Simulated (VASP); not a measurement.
# Ga2Cu (P4/mmm) in VASP: further runs

Aim: see how the results for Ga2Cu move with the level of theory and the settings. Levels: TPSS+D3, PBEsol+D3(BJ)+U, PBE+D4. Tasks: density of states, band structure.

Everything below comes from runs of VASP 6.6.1. Logs are shortened: lines on timing, memory, paths and dates and some standing lists are left out, and cuts for length are marked.

## 1. Starting point

Symmetry: P4/mmm, No. 123, tetragonal system. Conventional cell: a = 2.830 Å, b = 2.830 Å, c = 5.839 Å, α = 90.00°, β = 90.00°, γ = 90.00°. Ga (site symmetry 4mm) is surrounded by 1 Ga at 2.39 Å and 4 Cu at 2.64 Å. Cu (site symmetry 4/mmm) is surrounded by 8 Ga at 2.64 Å and 4 Cu at 2.83 Å.

## 2. Density of states, TPSS+D3 (atoms moved at random, drawn with an rms of 0.1 Å)

File INCAR:

```
SYSTEM = Ga2Cu
PREC = Accurate
ENCUT = 500
EDIFF = 1E-7
ISMEAR = -5
SIGMA = 0.1
LREAL = .FALSE.
LASPH = .TRUE.
NELM = 100
ALGO = Normal
ISIF = 2
LWAVE = .FALSE.
LCHARG = .FALSE.
LMAXMIX = 4
METAGGA = TPSS
LMIXTAU = .TRUE.
IVDW = 11
LORBIT = 10
NEDOS = 1001
```

File KPOINTS:

```
Automatic mesh
0
G
  9 9 5
  0 0 0
```

File POSCAR:

```
Ga2Cu
1.0
    2.8300000000      0.0000000000      0.0000000000
    0.0000000000      2.8300000000      0.0000000000
    0.0000000000      0.0000000000      5.8390000000
Ga Cu
2 1
Direct
    0.5368020000      0.5470300000      0.7076630000
    0.5414680000      0.4776480000      0.3005170000
    0.0027090000     -0.0197140000     -0.0143450000
```

Potentials or basis: VASP PAW PBE potentials, release 64 (Ga, Cu).

The run is started by

```
> cat potpaw_PBE.64/Ga/POTCAR potpaw_PBE.64/Cu/POTCAR > POTCAR
> mpirun -np 1 vasp_std > vasp.out
```

OUTCAR:

```text
SYSTEM = Ga2Cu
   PREC = Accurate
   ENCUT = 500
   EDIFF = 1E-7
   ISMEAR = -5
   LREAL = .FALSE.
   LASPH = .TRUE.
   NELM = 100
   ISIF = 2
   METAGGA = TPSS
   IVDW = 11
   LORBIT = 10
 IVDW          = 11

 ion  position               nearest neighbor table
   1  0.537  0.547  0.708-   2 2.39   3 2.42   3 2.53   3 2.64   3 2.74
   2  0.541  0.478  0.301-   1 2.39   3 2.66   3 2.67   3 2.77   3 2.78
   3  0.003  0.980  0.986-   1 2.42   1 2.53   1 2.64   2 2.66   2 2.67   1 2.74   2 2.77   2 2.78

  LATTYP: Found a simple tetragonal cell.
 ALAT       =     2.8300000000
 C/A-ratio  =     2.0632508834

  Lattice vectors:

 A1 = (   2.8300000000,   0.0000000000,   0.0000000000)
 A2 = (   0.0000000000,   2.8300000000,   0.0000000000)
 A3 = (   0.0000000000,   0.0000000000,   5.8390000000)

Analysis of symmetry for initial positions (statically):
=====================================================================
 Subroutine PRICEL returns:
 Original cell was already a primitive cell.

 Routine SETGRP: Setting up the symmetry group for a
 simple tetragonal supercell.

 Subroutine GETGRP returns: Found  1 space group operations
 (whereof  1 operations were pure point group operations)
 out of a pool of 16 trial point group operations.

The static configuration has the point symmetry C_1 .

Analysis of symmetry for dynamics (positions and initial velocities):
=====================================================================
 Subroutine PRICEL returns:
 Original cell was already a primitive cell.

 Routine SETGRP: Setting up the symmetry group for a
 simple tetragonal supercell.

 Subroutine GETGRP returns: Found  1 space group operations
 (whereof  1 operations were pure point group operations)
 out of a pool of 16 trial point group operations.

The dynamic configuration has the point symmetry C_1 .

 Subroutine INISYM returns: Found  1 space group operations
 (whereof  1 operations are pure point group operations),
 and found     1 'primitive' translations

----------------------------------------------------------------------------------------

                                     Primitive cell

  volume of cell :      46.7640

  direct lattice vectors                    reciprocal lattice vectors
     2.830000000  0.000000000  0.000000000     0.353356890  0.000000000  0.000000000
     0.000000000  2.830000000  0.000000000     0.000000000  0.353356890  0.000000000
     0.000000000  0.000000000  5.839000000     0.000000000  0.000000000  0.171262202

  length of vectors
     2.830000000  2.830000000  5.839000000     0.353356890  0.353356890  0.171262202

  position of ions in fractional coordinates (direct lattice)
     0.536802000  0.547030000  0.707663000
     0.541468000  0.477648000  0.300517000
     0.002709000  0.980286000  0.985655000

  ion indices of the primitive-cell ions
   primitive index   ion index
                 1           1
                 2           2
                 3           3

----------------------------------------------------------------------------------------

 KPOINTS: Automatic mesh

Automatic generation of k-mesh.
 Grid dimensions read from file:
 generate k-points for:    9    9    5

 Generating k-lattice:

  Cartesian coordinates                     Fractional coordinates (reciprocal lattice)
     0.039261877  0.000000000  0.000000000     0.111111111  0.000000000  0.000000000
     0.000000000  0.039261877  0.000000000     0.000000000  0.111111111  0.000000000
     0.000000000  0.000000000  0.034252440     0.000000000  0.000000000  0.200000000

  Length of vectors
     0.039261877  0.039261877  0.034252440

  Shift w.r.t. Gamma in fractional coordinates (k-lattice)
     0.000000000  0.000000000  0.000000000

 TETIRR: Found   1212 inequivalent tetrahedra from     2430

 Subroutine IBZKPT returns following result:
 ===========================================

 Found    203 irreducible k-points:

 Following reciprocal coordinates:
            Coordinates               Weight
  0.000000  0.000000  0.000000      1.000000
  0.111111  0.000000  0.000000      2.000000
  0.000000  0.111111  0.000000      2.000000
  0.222222  0.000000  0.000000      2.000000
  0.000000  0.222222  0.000000      2.000000
  0.333333  0.000000  0.000000      2.000000
[... 16 lines left out ...]
  0.111111  0.444444  0.000000      2.000000
  0.222222  0.222222  0.000000      2.000000
 [... further k-points ...]
   k-points           NKPTS =    203   k-points in BZ     NKDIM =    203   number of bands    NBANDS=     12
   number of dos      NEDOS =   1001   number of ions     NIONS =      3
   total plane-waves  NPLWV =  27648
   dimension x,y,z NGX =    24 NGY =   24 NGZ =   48
   dimension x,y,z NGXF=    48 NGYF=   48 NGZF=   96
   ions per type =               2   1
   NGX,Y,Z   is equivalent  to a cutoff of  14.10, 14.10, 13.67 a.u.
   NGXF,Y,Z  is equivalent  to a cutoff of  28.20, 28.20, 27.33 a.u.
 SYSTEM =  Ga2Cu
   PREC   = accura    normal or accurate (medium, high low for compatibility)
   ISTART =      0    job   : 0-new  1-cont  2-samecut
   ICHARG =      2    charge: 1-file 2-atom 10-const
   ISPIN  =      1    spin polarized calculation?
   LNONCOLLINEAR =      F non collinear calculations
   LSORBIT =      F    spin-orbit coupling
   LASPH  =      T    aspherical Exc in radial PAW
   ENCUT  =  500.0 eV  36.75 Ry    6.06 a.u.   5.16  5.16 10.65*2*pi/ulx,y,z
   NELM   =    100;   NELMIN=  2; NELMDL= -5     # of ELM steps
   EDIFF  = 0.1E-06   stopping-criterion for ELM
   LREAL  =      F    real-space projection
   EDIFFG = 0.1E-05   stopping-criterion for IOM
   NSW    =      0    number of steps for IOM
   IBRION =     -1    ionic relax: 0-MD 1-quasi-New 2-CG
   NFREE  =      0    steps in history (QN), initial steepest desc. (CG)
   ISIF   =      2    stress and relaxation
   ISYM   =      2    0-nonsym 1-usesym 2-fastsym
   POTIM  = 0.5000    time-step for ionic-motion
   TEBEG  =    0.0;   TEEND  =   0.0 temperature during run
   PSTRESS=    0.0 pullay stress
   NELECT =      17.0000    total number of electrons
   NUPDOWN=      -1.0000    fix difference up-down
   EMIN   =  10.00;   EMAX   =-10.00  energy-range for DOS
   EFERMI =   0.00;   METHOD = LEGACY
   ISMEAR =    -5;   SIGMA  =   0.10  broadening in eV -4-tet -1-fermi 0-gaus
   EFERMI_NEDOS =   21; number of points for ismear=-14 and -15
   IALGO  =     38    algorithm
   IMIX   =      4    mixing-type and parameters
     AMIX     =   0.40;   BMIX     =  1.00
     AMIX_MAG =   1.60;   BMIX_MAG =  1.00
  volume/ion in A,a.u.               =      15.59       105.19
  Fermi-wavevector in a.u.,A,eV,Ry     =   1.168389  2.207935 18.573751  1.365132
  Thomas-Fermi vector in A             =   2.304876
   LORBIT       =     10    0 simple, 1 ext, 2 COOP (PROOUT), +10 PAW based schemes
   METAGGA = TPSS    functional components
   LHFCALC =     F    Hartree Fock is set to
   AEXX    =    0.0000 exact exchange contribution
   IVDW    =    11    specifies the selected vdW correction
   LEPSILON=     F    determine dielectric tensor
   LRPA    =     F    only Hartree local field effects (RPA)
 non-spin polarized calculation
 Fermi weights with tetrahedron method with Bloechl corrections
  energy-cutoff  :      500.00
  volume of cell :       46.76
 maximum number of plane-waves:      1218
 NGX is ok and might be reduce to    24
   NGX = 11   NGY = 11   NGZ = 21

 number of electron      16.9999997 magnetization

 Free energy of the ion-electron system (eV)
  ---------------------------------------------------
  ext. energy  EPLUGINS =         0.00000000
  ---------------------------------------------------
  free energy    TOTEN  =       -33.42166620 eV

  energy without entropy =      -33.42166620  energy(sigma->0) =      -33.42166620

 E-fermi :   4.2844     XC(G=0): -11.1719

 val. band max:        4.6881876332   @ k =  -0.3333   0.3333   0.4000
 cond. band min:       4.1782166900   @ k =  -0.1111   0.4444   0.0000
 fundamental gap:     -0.5099709431
 Fermi energy:         4.2844015543

 k-point     1 :       0.0000    0.0000    0.0000
  band No.  band energies     occupation
      1      -7.0196      2.00000
      2      -3.1303      2.00000
      3      -1.8958      2.00000
      4       0.1798      2.00000
      5       0.8992      2.00000
      6       0.9895      2.00000
      7       1.0253      2.00000
      8       1.3403      2.00000
      9      10.7241      0.00000
     10      10.9948      0.00000
     11      11.0613      0.00000
     12      13.0970      0.00000

 k-point     2 :       0.1111    0.0000    0.0000
  band No.  band energies     occupation
      1      -6.7851      2.00000
      2      -2.9482      2.00000
      3      -1.6639      2.00000
      4       0.2220      2.00000
      5       0.9190      2.00000
      6       0.9836      2.00000
      7       1.0386      2.00000
      8       1.2897      2.00000
      9       8.6703      0.00000
     10      10.9927      0.00000
     11      11.3349      0.00000
     12      12.4079      0.00000
[... 301 lines left out ...]
 k-point    23 :       0.1111    0.4444    0.0000
  band No.  band energies     occupation
      1      -3.2390      2.00000
      2      -1.1055      2.00000
      3      -0.8077      2.00000
      4       0.4180      2.00000
      5       0.7398      2.00000
      6       0.8764      2.00000
      7       1.8710      2.00000
      8       2.1751      2.00000
      9       2.3726      2.00000
     10       4.1799      0.39580
     11       6.4998      0.00000
     12      12.1169      0.00000

 k-point    24 :       0.2222    0.2222    0.0000
  band No.  band energies     occupation
      1      -5.1623      2.00000
      2      -1.7766      2.00000
      3      -0.2798      2.00000
      4       0.5265      2.00000
      5       0.6987      2.00000
      6       0.9528      2.00000
      7       1.2378      2.00000
      8       1.5222      2.00000
      9       5.9472     -0.23361
     10       6.9164      0.00000
     11       9.7272      0.00000
     12      10.2714      0.00000

 [... further k-points ...]

------------------------ aborting loop because EDIFF is reached ----------------------------------------

 Edisp (eV)   -1.22197

 E8    (eV) :    -0.7716

  FORCE on cell =-STRESS in cart. coord.  units (eV):
  Direction    XX          YY          ZZ          XY          YZ          ZX
  --------------------------------------------------------------------------------------
  -------------------------------------------------------------------------------------
  Total      -2.41800    -2.42058    -1.41826     0.22059     0.58425     0.14142
  in kB     -82.84303   -82.93120   -48.59099     7.55763    20.01697     4.84513
  external pressure =      -71.46 kB  Pullay stress =        0.00 kB

 VOLUME and BASIS-vectors are now :
 -----------------------------------------------------------------------------
  energy-cutoff  :      500.00
  volume of cell :       46.76
      direct lattice vectors                 reciprocal lattice vectors
     2.830000000  0.000000000  0.000000000     0.353356890  0.000000000  0.000000000
     0.000000000  2.830000000  0.000000000     0.000000000  0.353356890  0.000000000
     0.000000000  0.000000000  5.839000000     0.000000000  0.000000000  0.171262202

 POSITION                                       TOTAL-FORCE (eV/Angst)
 -----------------------------------------------------------------------------------
      1.51915      1.54809      4.13204        -0.196805     -0.205945      0.616648
      1.53235      1.35174      1.75472        -0.053984     -0.111346     -1.206638
      0.00767      2.77421      5.75524         0.250789      0.317291      0.589990
 -----------------------------------------------------------------------------------
    total drift:                                0.000705      0.000383      0.000735

  FREE ENERGIE OF THE ION-ELECTRON SYSTEM (eV)
  ---------------------------------------------------
  free  energy   TOTEN  =       -34.6436409271 eV

  energy  without entropy=      -34.6436409271  energy(sigma->0) =      -34.64364093

 total charge

# of ion       s       p       d       tot
------------------------------------------
    1        1.132   1.160   0.119   2.411
    2        1.132   1.076   0.097   2.306
    3        0.405   0.390   9.171   9.966
--------------------------------------------------
tot          2.669   2.627   9.388  14.683
```

Wall time 5.4 min (1 thread of AMD EPYC 9R45 (Zen 5), shared host); peak memory 0.25 GiB.

Results:

* Free energy: -34.6436 eV
* Pressure: -7.1 GPa
* Largest force: 1.213 eV/Å
* Band gap on the k mesh: none (metal or under the smearing width)
* Valence electrons inside the program's atomic spheres: Ga 2.41, 2.31; Cu 9.97
* Dispersion energy per atom: -0.407 eV

Forces in eV/Å, atoms in the order of the input:
```
Ga  -0.197 -0.206  0.617
Ga  -0.054 -0.111 -1.207
Cu   0.251  0.317  0.590
```

States per cell in windows of 1 eV (zero at the Fermi level; states under -8 eV left out):
| from (eV) | total | Cu3_d | Ga1_p | Ga2_p | Ga2_s | Ga1_s | Cu3_p |
| --- | --- | --- | --- | --- | --- | --- | --- |
| -8.0 | 0.85 | 0.04 | 0.05 | 0.04 | 0.21 | 0.23 | 0.03 |
| -7.0 | 0.80 | 0.10 | 0.06 | 0.05 | 0.18 | 0.17 | 0.03 |
| -6.0 | 0.99 | 0.31 | 0.08 | 0.07 | 0.15 | 0.13 | 0.03 |
| -5.0 | 2.10 | 1.26 | 0.19 | 0.12 | 0.06 | 0.04 | 0.03 |
| -4.0 | 6.86 | 5.76 | 0.19 | 0.20 | 0.06 | 0.04 | 0.05 |
| -3.0 | 1.69 | 0.96 | 0.15 | 0.15 | 0.06 | 0.05 | 0.05 |
| -2.0 | 1.42 | 0.41 | 0.23 | 0.24 | 0.06 | 0.06 | 0.08 |
| -1.0 | 0.90 | 0.17 | 0.16 | 0.17 | 0.03 | 0.04 | 0.06 |
| 0.0 | 0.69 | 0.11 | 0.11 | 0.12 | 0.05 | 0.05 | 0.04 |
| 1.0 | 1.15 | 0.15 | 0.20 | 0.20 | 0.09 | 0.09 | 0.05 |
| 2.0 | 0.95 | 0.10 | 0.15 | 0.16 | 0.07 | 0.06 | 0.04 |
| 3.0 | 1.21 | 0.08 | 0.19 | 0.19 | 0.06 | 0.06 | 0.06 |
| 4.0 | 1.13 | 0.06 | 0.20 | 0.19 | 0.06 | 0.05 | 0.06 |
| 5.0 | 0.72 | 0.03 | 0.13 | 0.13 | 0.03 | 0.03 | 0.05 |
| 6.0 | 0.61 | 0.02 | 0.13 | 0.12 | 0.02 | 0.02 | 0.04 |
| 7.0 | 0.43 | 0.02 | 0.10 | 0.10 | 0.01 | 0.01 | 0.03 |

Caveat: the PAW data sets were made with another functional, which shifts forces and pressure a little; pairwise dispersion overbinds metals, which lowers pressure and volume; tetrahedron occupations give inexact forces and stress in metals.

[end of part 1 of 2]
